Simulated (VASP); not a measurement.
LuAs:

```
Lu As
1.0
     0.00000    2.83819    2.83819
     2.83819    0.00000    2.83819
     2.83819    2.83819    0.00000
Lu As
1 1
Direct
  0.50000 0.50000 0.50000
  0.00000 0.00000 0.00000
```

The cell is a database's computed one.

```yaml
Program: VASP 6.6.1
Task: relaxation of cell and atoms
Functional: BEEF-vdW
Potentials_or_basis: VASP PAW PBE potentials, release 64 (Lu, As)
Cutoff: 600 eV
k_mesh: 8 × 8 × 8
Occupations: fermi-dirac, width 0.05 eV
Spin: no spin polarisation
```

At the start: pressure 2.1 GPa; volume 22.86 Å³/atom.

Task: How do energy, volume and symmetry change on relaxing?

Result: Over 3 steps the energy falls by 3.9 meV/atom and the volume is 23.47 Å³/atom (+2.7 %); space group Fm-3m (No. 225, to 0.05 Å).

The path:
| step | energy change (eV) | largest force (eV/Å) | pressure (GPa) | volume (Å³) |
| --- | --- | --- | --- | --- |
| 1 | 0.0000 | 0.0000 | 2.08 | 45.73 |
| 2 | -0.0048 | 0.0000 | -1.18 | 47.72 |
| 3 | -0.0077 | 0.0000 | -0.02 | 46.94 |

Final structure:
```xyz
2
Lattice="0.0000 2.8632 2.8632 2.8632 0.0000 2.8632 2.8632 2.8632 0.0000" Properties=species:S:1:pos:R:3 pbc="T T T"
Lu    2.8632    2.8632    2.8632
As    0.0000    0.0000    0.0000
```

Caveat: the PAW data sets were made with another functional, which shifts forces and pressure a little.

The BEEF-vdW cell relaxation behind this (2 atoms in its input) took 2.4 min (wall time) on one MPI rank of AMD EPYC 9R45 (Zen 5). The command was `mpirun -np 1 vasp_std > vasp.out`. The host was shared, so the time is rough.
